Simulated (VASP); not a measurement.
# CaWO4 (scheelite): what each functional gives for the gap

How does the band gap of CaWO4 (scheelite) depend on the functional? The starting structure is a measured crystal structure from the Crystallography Open Database. The atoms were first relaxed with LDA in that cell, in a run that isn't shown, and the relaxed structure is the one below. Meshes and data sets differ where the inputs say so.

Main program and level: VASP 6.6.1; Kohn-Sham DFT with plane waves and PAW; 9 levels of theory, named at each step.

## Step 1: The starting structure

The structure is tetragonal, space group I4_1/a (No. 88). The conventional cell has a = 5.243 Å, b = 5.243 Å, c = 11.372 Å, α = 90.00°, β = 90.00°, γ = 90.00°. Nearest to W lie 4 O at 1.80 Å. Nearest to Ca lie 8 O at 2.44 to 2.47 Å. Nearest to O lie 1 W at 1.80 Å and 2 Ca at 2.44 to 2.47 Å. Farther neighbours and most contacts between anions are not listed.

Structure file:

```cif
data_structure
_symmetry_space_group_name_H-M 'P 1'
_symmetry_Int_Tables_number 1
_cell_length_a 5.2427
_cell_length_b 5.2427
_cell_length_c 6.7877
_cell_angle_alpha 112.718
_cell_angle_beta 112.718
_cell_angle_gamma 90.000
_cell_volume 156.28
loop_
_atom_site_label
_atom_site_type_symbol
_atom_site_fract_x
_atom_site_fract_y
_atom_site_fract_z
_atom_site_occupancy
W1 W 0.50000 0.50000 0.00000 1
W2 W 0.25000 0.75000 0.50000 1
Ca3 Ca 0.00000 0.00000 0.00000 1
Ca4 Ca 0.75000 0.25000 0.50000 1
O5 O 0.57862 0.98976 0.67305 1
O6 O 0.43329 0.82862 0.17305 1
O7 O 0.09443 0.68329 0.67305 1
O8 O 0.73976 0.34443 0.17305 1
O9 O 0.17138 0.26024 0.82695 1
O10 O 0.31671 0.42138 0.32695 1
O11 O 0.65557 0.56671 0.82695 1
O12 O 0.01024 0.90557 0.32695 1
```

## Step 2: Bands with LDA

LDA, the lowest rung, knows the local density alone.

The input, INCAR:

```
SYSTEM = CaWO4
PREC = Accurate
ENCUT = 460
EDIFF = 1E-06
NELM = 100
ISMEAR = 0
SIGMA = 0.03
LREAL = .FALSE.
ALGO = Normal
GGA = CA
NBANDS = 68
LASPH = .TRUE.
LORBIT = 11
LWAVE = .FALSE.
LCHARG = .FALSE.
KPAR = 8
NCORE = 2
```

The input, POSCAR:

```
CaWO4
1.0
   -5.2427000000      0.0000000000      0.0000000000
    0.0000000000      5.2427000000      0.0000000000
    2.6213500000     -2.6213500000     -5.6860000000
W Ca O
2 2 8
Direct
    0.5000000000      0.5000000000      0.0000000000
    0.2500000000      0.7500000000      0.5000000000
    0.0000000000      0.0000000000      0.0000000000
    0.7500000000      0.2500000000      0.5000000000
    0.5786155858      0.9897645499      0.6730497208
    0.4332851709      0.8286155858      0.1730497208
    0.0944341350      0.6832851709      0.6730497208
    0.7397645499      0.3444341350      0.1730497208
    0.1713844142      0.2602354501      0.8269502792
    0.3167148291      0.4213844142      0.3269502792
    0.6555658650      0.5667148291      0.8269502792
    0.0102354501      0.9055658650      0.3269502792
```

The input, KPOINTS:

```
Automatic mesh
0
Gamma
4 4 4
0 0 0
```

The input, KPOINTS_OPT:

```
Line mode
8
Line-mode
Reciprocal
  0.00000000   0.00000000   0.00000000 GAMMA
 -0.50000000   0.50000000   0.00000000 X

 -0.50000000   0.50000000   0.00000000 X
 -0.39373107   0.60626893  -0.10626893 Y

 -0.39373107   0.60626893  -0.10626893 Y
  0.00000000   0.60626893  -0.30313447 S

  0.00000000   0.60626893  -0.30313447 S
  0.00000000   0.00000000   0.00000000 GAMMA

  0.00000000   0.00000000   0.00000000 GAMMA
  0.00000000   0.00000000   0.50000000 Z

  0.00000000   0.00000000   0.50000000 Z
  0.00000000   0.39373107   0.30313447 S1

  0.00000000   0.39373107   0.30313447 S1
  0.00000000   0.50000000   0.00000000 N

  0.00000000   0.50000000   0.00000000 N
 -0.50000000   0.50000000   0.25000000 P

 -0.50000000   0.50000000   0.25000000 P
 -0.39373107   0.39373107   0.50000000 Y1

 -0.39373107   0.39373107   0.50000000 Y1
  0.00000000   0.00000000   0.50000000 Z

 -0.50000000   0.50000000   0.00000000 X
 -0.50000000   0.50000000   0.25000000 P
```

The projector-augmented-wave data sets are W, Ca_sv and O (LDA family, release 64).

The run is started by

```sh
$ mpirun -np 16 vasp_std
```

The log of the run:

```text
[banner, memory and clock lines left out]
running   16 mpi-ranks, on    1 nodes
 distrk:  each k-point on    2 cores,    8 groups
 distr:  one band on    2 cores,    1 groups

 POSCAR found type information on POSCAR W CaO
 POSCAR found :  3 types and      12 ions
 LDA part: xc-table for (Slater(with rela. corr.)+CA(PZ))
 , standard interpolation
 POSCAR, INCAR and KPOINTS ok, starting setup
 FFT: planning ... GRIDC
 FFT: planning ... GRID_SOFT
 FFT: planning ... GRID
 WAVECAR not read
 entering main loop
       N       E                     dE             d eps       ncg     rms          rms(c)
DAV:   1     0.578820403159E+03    0.57882E+03   -0.37247E+04  1904   0.105E+03
DAV:   2    -0.832602443972E+02   -0.66208E+03   -0.62367E+03  2172   0.312E+02
DAV:   3    -0.131172381097E+03   -0.47912E+02   -0.47408E+02  2424   0.858E+01
DAV:   4    -0.132379834602E+03   -0.12075E+01   -0.11985E+01  2876   0.111E+01
DAV:   5    -0.132404370783E+03   -0.24536E-01   -0.24531E-01  2412   0.134E+00    0.805E+01
DAV:   6    -0.112030778908E+03    0.20374E+02   -0.62219E+01  2320   0.341E+01    0.166E+01
DAV:   7    -0.110852647227E+03    0.11781E+01   -0.10061E+01  2244   0.157E+01    0.254E+01
DAV:   8    -0.110690168098E+03    0.16248E+00   -0.13047E+00  2352   0.660E+00    0.160E+01
DAV:   9    -0.110366253426E+03    0.32391E+00   -0.22249E-01  2316   0.319E+00    0.978E-01
DAV:  10    -0.110356905795E+03    0.93476E-02   -0.51033E-02  2468   0.867E-01    0.537E-01
DAV:  11    -0.110356307216E+03    0.59858E-03   -0.43265E-03  2488   0.270E-01    0.466E-01
DAV:  12    -0.110356230040E+03    0.77176E-04   -0.31503E-04  2452   0.923E-02    0.495E-02
DAV:  13    -0.110356237748E+03   -0.77084E-05   -0.42434E-05  2212   0.250E-02    0.239E-02
DAV:  14    -0.110356237570E+03    0.17829E-06   -0.40602E-06  2224   0.971E-03
   1 F= -.11035624E+03 E0= -.11035624E+03  d E =-.500172E-32
 Start KPOINTS_OPT (optional k-point list driver)
k-point batch [1-14\88]
       N       E                     dE             ncg
DAV:   1     0.514243995495E+03   -0.19961E+05     1904
DAV:   2    -0.824925698073E+04   -0.87635E+04     2148
DAV:   3    -0.891660064921E+04   -0.66734E+03     2376
DAV:   4    -0.893741593570E+04   -0.20815E+02     2880
DAV:   5    -0.893781571415E+04   -0.39978E+00     2356
DAV:   6    -0.893781954574E+04   -0.38316E-02     2540
DAV:   7    -0.893781959588E+04   -0.50139E-04     2352
DAV:   8    -0.893781959781E+04   -0.19312E-05     2004
DAV:   9    -0.893781959789E+04   -0.83684E-07     1272
[...]
k-point batch [85-88\88]
       N       E                     dE             ncg
DAV:   1     0.169636046756E+05   -0.82267E+04      544
DAV:   2     0.144660151545E+05   -0.24976E+04      632
DAV:   3     0.142823994865E+05   -0.18362E+03      672
DAV:   4     0.142770670030E+05   -0.53325E+01      800
DAV:   5     0.142769736082E+05   -0.93395E-01      680
DAV:   6     0.142769730803E+05   -0.52789E-03      656
DAV:   7     0.142769730701E+05   -0.10237E-04      648
DAV:   8     0.142769730696E+05   -0.48909E-06      540
```

Wall time 27 s (16 MPI ranks of Intel Xeon 6975P-C (Granite Rapids), shared host); peak memory 4.3 GiB.

The logs omit lines about the potential files and the build; timing stands in the text.

From OUTCAR (step 2):

```text
ion  position               nearest neighbor table
   1  0.500  0.500  0.000-   6 1.80   8 1.80   9 1.80  11 1.80
   2  0.250  0.750  0.500-   5 1.80   7 1.80  10 1.80  12 1.80
   3  0.000  0.000  0.000-   5 2.44   7 2.44  10 2.44  12 2.44   9 2.47   6 2.47  11 2.47   8 2.47

  LATTYP: Found a body centered tetragonal cell.
 ALAT       =     5.2427000000
 C/A-ratio  =     2.1691113358

 Subroutine GETGRP returns: Found  8 space group operations
 (whereof  4 operations were pure point group operations)

The static configuration has the point symmetry S_4 .
 The point group associated with its full space group is C_4h.

 Found     14 irreducible k-points:

   k-points           NKPTS =     14   k-points in BZ     NKDIM =     14   number of bands    NBANDS=     68

   dimension x,y,z NGX =    40 NGY =   40 NGZ =   48
   dimension x,y,z NGXF=    80 NGYF=   80 NGZF=   96

   ENCUT  =  460.0 eV  33.81 Ry    5.81 a.u.   9.17  9.17 11.87*2*pi/ulx,y,z

   NELECT =      80.0000    total number of electrons

 k-points in reciprocal lattice and weights: Automatic mesh
   0.00000000  0.00000000  0.00000000       0.016
   0.25000000  0.00000000 -0.00000000       0.125
   0.50000000  0.00000000 -0.00000000       0.062
   0.25000000  0.25000000 -0.00000000       0.125
   0.50000000  0.25000000 -0.00000000       0.125
   0.25000000  0.50000000  0.25000000       0.125
  -0.25000000  0.25000000  0.00000000       0.062
   0.50000000  0.50000000 -0.00000000       0.031
   0.00000000  0.00000000  0.25000000       0.031
[...]
0.50000000  0.50000000  0.25000000       0.031
   0.00000000  0.00000000  0.50000000       0.016

 average (electrostatic) potential at core
       1 -44.4320       2 -44.4320       3 -44.6940       4 -44.6940       5 -73.2262
       6 -73.2262       7 -73.2262       8 -73.2262       9 -73.2262      10 -73.2262
      11 -73.2262      12 -73.2262

 E-fermi :   1.5116

 k-point     1 :       0.0000    0.0000    0.0000
  band No.  band energies     occupation
    ...
     36       0.1140      2.00000
     37       0.5717      2.00000
     38       0.9280      2.00000
     39       1.2664      2.00000
     40       1.2664      2.00000
     41       5.2342      0.00000
     42       5.6790      0.00000
     43       5.9503      0.00000
     44       5.9944      0.00000
     45       7.0455      0.00000
    ...

 k-point     2 :       0.2500    0.0000   -0.0000
  band No.  band energies     occupation
    ...
     36       0.4149      2.00000
     37       0.5275      2.00000
     38       0.9055      2.00000
     39       1.0735      2.00000
     40       1.1146      2.00000
     41       5.3724      0.00000
     42       5.7237      0.00000
     43       5.8473      0.00000
     44       6.0117      0.00000
     45       7.1552      0.00000
    ...

 k-point     3 :       0.5000    0.0000   -0.0000
  band No.  band energies     occupation
    ...
     36       0.5656      2.00000
     37       0.6228      2.00000
     38       0.7097      2.00000
     39       0.9527      2.00000
     40       0.9988      2.00000
     41       5.5749      0.00000
     42       5.7100      0.00000
     43       5.7679      0.00000
     44       5.9839      0.00000
     45       7.1283      0.00000
    ...

  Total       -5.1789778     -5.1789778     -5.8618668     -0.0000000      0.0000000      0.0000000
  in kB      -53.0930604    -53.0930604    -60.0937984     -0.0000003      0.0000000      0.0000000
  external PRESSURE =     -55.4266397 kB  Pullay stress =       0.0000000 kB

  energy-cutoff  :      460.00
  volume of cell :      156.28
      direct lattice vectors                 reciprocal lattice vectors
    -5.242700000  0.000000000  0.000000000    -0.190741412  0.000000000 -0.087935280
     0.000000000  5.242700000  0.000000000     0.000000000  0.190741412 -0.087935280
     2.621350000 -2.621350000 -5.686000000     0.000000000  0.000000000 -0.175870559

 POSITION                                       TOTAL-FORCE (eV/Angst)
 -----------------------------------------------------------------------------------
     -2.62135      2.62135      0.00000        -0.000000     -0.000000      0.000000
      0.00000      2.62135     -2.84300        -0.000000     -0.000000      0.000000
      0.00000      0.00000      0.00000        -0.000000     -0.000000      0.000000
     -2.62135      0.00000     -2.84300        -0.000000     -0.000000      0.000000
     -1.26921      3.42474     -3.82696        -0.001099      0.017219     -0.004775
     -1.81796      3.89056     -0.98396         0.017219      0.001099     -0.004775
      1.26921      1.81796     -3.82696         0.001099     -0.017219     -0.004775
     -3.42474      1.35214     -0.98396        -0.017219     -0.001099     -0.004775
      1.26921     -0.80339     -4.70204         0.001099     -0.017219      0.004775
     -0.80339      1.35214     -1.85904        -0.017219     -0.001099      0.004775
     -1.26921      0.80339     -4.70204        -0.001099      0.017219      0.004775
      0.80339      3.89056     -1.85904         0.017219      0.001099      0.004775
 -----------------------------------------------------------------------------------
    total drift:                                0.000000     -0.000000     -0.000000

  FREE ENERGIE OF THE ION-ELECTRON SYSTEM (eV)
  ---------------------------------------------------
  free  energy   TOTEN  =      -110.3562375700 eV

  energy  without entropy=     -110.3562375700  energy(sigma->0) =     -110.35623757

 total charge
# of ion       s       p       d       tot
------------------------------------------
    1        0.787   0.989   4.528   6.305
    2        0.787   0.989   4.528   6.305
    3        2.021   5.855   0.224   8.100
    4        2.021   5.855   0.224   8.100
    5        1.570   3.452   0.000   5.023
    6        1.570   3.452   0.000   5.023
    7        1.570   3.452   0.000   5.023
    8        1.570   3.452   0.000   5.023
    9        1.570   3.452   0.000   5.023
   10        1.570   3.452   0.000   5.023
   11        1.570   3.452   0.000   5.023
   12        1.570   3.452   0.000   5.023
--------------------------------------------------
tot         18.179  41.309   9.504  68.992

[... 3 further parts left out ...]
```

Spin-orbit coupling is off here; with elements this heavy it can split and shift levels by tenths of an eV. At this level the cell is under a tension of 5.5 GPa, so at these settings it is away from equilibrium. The data set W keeps the semicore shell frozen, which is cheaper and a little less accurate.

LDA gives a direct gap of 3.967 eV.

## Step 3: Bands with PBE

PBE, the usual starting point, adds the gradient of the density.

INCAR: that of step 2 with these lines changed.

```diff
@@ -9,3 +9,3 @@
 ALGO = Normal
-GGA = CA
+GGA = PE
 NBANDS = 68
```

POSCAR is that of step 2.

KPOINTS is that of step 2.

KPOINTS_OPT is that of step 2.

Potentials, in the order of the species: W, Ca_sv and O (PBE family, release 64).

The run is started by

```sh
$ mpirun -np 16 vasp_std
```

The log of the run:

```text
[banner, memory and clock lines left out]
running   16 mpi-ranks, on    1 nodes
[...]
LDA part: xc-table for (Slater+PW92), standard interpolation
 POSCAR, INCAR and KPOINTS ok, starting setup
[...]
entering main loop
       N       E                     dE             d eps       ncg     rms          rms(c)
DAV:   1     0.603288222574E+03    0.60329E+03   -0.37329E+04  1904   0.105E+03
DAV:   2    -0.720767853323E+02   -0.67537E+03   -0.63605E+03  2144   0.320E+02
DAV:   3    -0.122175872148E+03   -0.50099E+02   -0.49538E+02  2452   0.892E+01
DAV:   4    -0.123454556447E+03   -0.12787E+01   -0.12689E+01  2904   0.119E+01
[...]
DAV:  13    -0.100932712007E+03   -0.10623E-04   -0.33223E-05  2520   0.219E-02    0.649E-02
DAV:  14    -0.100932715566E+03   -0.35589E-05   -0.60918E-06  1956   0.135E-02    0.126E-02
DAV:  15    -0.100932715872E+03   -0.30582E-06   -0.82358E-07  1496   0.487E-03
   1 F= -.10093272E+03 E0= -.10093272E+03  d E =-.330181E-12
 Start KPOINTS_OPT (optional k-point list driver)
k-point batch [1-14\88]
       N       E                     dE             ncg
DAV:   1     0.934360006623E+03   -0.19541E+05     1904
DAV:   2    -0.804547110654E+04   -0.89798E+04     2120
DAV:   3    -0.873835224577E+04   -0.69288E+03     2400
DAV:   4    -0.875946257882E+04   -0.21110E+02     2840
DAV:   5    -0.875995403136E+04   -0.49145E+00     2420
DAV:   6    -0.875995808570E+04   -0.40543E-02     2544
DAV:   7    -0.875995815188E+04   -0.66186E-04     2412
DAV:   8    -0.875995815375E+04   -0.18678E-05     1896
DAV:   9    -0.875995815387E+04   -0.11913E-06     1328
[...]
k-point batch [85-88\88]
       N       E                     dE             ncg
DAV:   1     0.170843017527E+05   -0.81060E+04      544
DAV:   2     0.145250413679E+05   -0.25593E+04      616
DAV:   3     0.143334757555E+05   -0.19157E+03      672
DAV:   4     0.143278804741E+05   -0.55953E+01      800
DAV:   5     0.143277745132E+05   -0.10596E+00      684
DAV:   6     0.143277738947E+05   -0.61844E-03      680
DAV:   7     0.143277738844E+05   -0.10314E-04      700
DAV:   8     0.143277738840E+05   -0.40339E-06      560
```

Run time: 29 s. Hardware: 16 MPI ranks; peak memory 4.6 GiB.

Parts of OUTCAR (step 3):

```text
  Total        4.9051485      4.9051485      4.1500055      0.0000001      0.0000000     -0.0000000
  in kB       50.2858594     50.2858594     42.5443983      0.0000015      0.0000000     -0.0000000
  external PRESSURE =      47.7053724 kB  Pullay stress =       0.0000000 kB

 POSITION                                       TOTAL-FORCE (eV/Angst)
 -----------------------------------------------------------------------------------
     -2.62135      2.62135      0.00000         0.000000      0.000000     -0.000000
      0.00000      2.62135     -2.84300         0.000000      0.000000     -0.000000
      0.00000      0.00000      0.00000         0.000000      0.000000     -0.000000
     -2.62135      0.00000     -2.84300         0.000000      0.000000     -0.000000
     -1.26921      3.42474     -3.82696        -0.387667      0.235653     -0.260667
     -1.81796      3.89056     -0.98396         0.235653      0.387667     -0.260667
      1.26921      1.81796     -3.82696         0.387667     -0.235653     -0.260667
     -3.42474      1.35214     -0.98396        -0.235653     -0.387667     -0.260667
      1.26921     -0.80339     -4.70204         0.387667     -0.235653      0.260667
     -0.80339      1.35214     -1.85904        -0.235653     -0.387667      0.260667
     -1.26921      0.80339     -4.70204        -0.387667      0.235653      0.260667
      0.80339      3.89056     -1.85904         0.235653      0.387667      0.260667
 -----------------------------------------------------------------------------------
    total drift:                                0.000000     -0.000000     -0.000000

  FREE ENERGIE OF THE ION-ELECTRON SYSTEM (eV)
  ---------------------------------------------------
  free  energy   TOTEN  =      -100.9327158721 eV

  energy  without entropy=     -100.9327158721  energy(sigma->0) =     -100.93271587

[... 2 parts as in an earlier step ...]

[... 1 further part left out ...]
[key lines of the parts left out:]
E-fermi :   1.6790
```

PBE gives a direct gap of 4.066 eV. The least gap is +0.098 eV from that of LDA.

[end of part 1 of 4]

[Lines on the potential files, build, host, timing and source positions are cut from VASP's logs without a mark.]

[Logs are printed without paths, hosts, clocks, repeated set-up lines and the standing remarks that a program may print on its own settings, such as how far it seeks lower states.]

[Hosts, paths, dates, database ids (printed as entryN), source tags and the programs' standing remarks are cut or masked in the printed files.]
